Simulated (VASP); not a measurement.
A run of VASP 6.6.1 is set up as follows.

The input POSCAR:

```
YbB2
1.0
    3.2668381160      0.0000000000      0.0000000000
   -1.6334190580      2.8291647985      0.0000000000
    0.0000000000      0.0000000000      3.8940831376
Yb B
1 2
Direct
    0.0000000000      0.0000000000      0.0000000000
    0.3333333333      0.6666666667      0.5000000000
    0.6666666667      0.3333333333      0.5000000000
```

The input INCAR.step1:

```
ALGO     = Normal         # electronic algorithm
EDIFF    = 1E-4           # SCF threshold, eV
ENCUT    = 520            # plane-wave cutoff, eV
GGA      = PE             # functional
ISMEAR   = 0              # smearing method
LASPH    = T              # aspherical terms in the spheres
LCHARG   = F              # write CHGCAR
LREAL    = F              # projectors in reciprocal space
LWAVE    = T              # write WAVECAR
NBANDS   = 22             # bands
NELM     = 60             # most SCF steps
PREC     = Accurate       # precision mode
SIGMA    = 0.05           # smearing width, eV
```

Contents of INCAR.step2:

```
ALGO     = Normal         # electronic algorithm
EDIFF    = 1E-6           # SCF threshold, eV
ENCUT    = 520            # plane-wave cutoff, eV
ISIF     = 2              # what is computed and relaxed
ISMEAR   = 0              # smearing method
ISTART   = 1            
LASPH    = T              # aspherical terms in the spheres
LCHARG   = F              # write CHGCAR
LMIXTAU  = T            
LREAL    = F              # projectors in reciprocal space
LWAVE    = F              # write WAVECAR
METAGGA  = R2SCAN         # meta-GGA
NBANDS   = 22             # bands
NELM     = 60             # most SCF steps
PREC     = Accurate       # precision mode
SIGMA    = 0.05           # smearing width, eV
```

File KPOINTS:

```
k-points
0
Gamma
  14 14 10
```

Potentials or basis: VASP PAW PBE potentials, release 64 (Yb, B).

Command:

```bash
$ cat potpaw_PBE.64/Yb/POTCAR potpaw_PBE.64/B/POTCAR > POTCAR
$ cp INCAR.step1 INCAR
$ mpirun -np 1 vasp_std > vasp.out
$ cp INCAR.step2 INCAR
$ mpirun -np 1 vasp_std > vasp.out
```

**Question.** What does it give for the pressure?

**Answer.** -5.4 GPa.

**Question.** What does it give for the band gap on the k mesh?

**Answer.** Zero (band 15 reaches 4.82 eV, above the bottom of band 16 at 3.58 eV).

Stress tensor (GPa, compression positive):
```
-5.35  0.00  0.00
 0.00 -5.35  0.00
 0.00  0.00 -5.47
```

Caveat: the PAW data sets were made with another functional, which shifts forces and pressure a little; spin-orbit coupling is left out, which moves the levels of the heavy elements; without U or exact exchange the f levels are misplaced, which can shift volumes. Spin polarisation is off, so any magnetic state and its effect on volume and gap are missing.

Cost: the r2SCAN single point behind this (3 atoms in its input) took 5.7 min on one MPI rank of Intel Xeon 6975P-C. The host was shared with other jobs, which can slow a run.
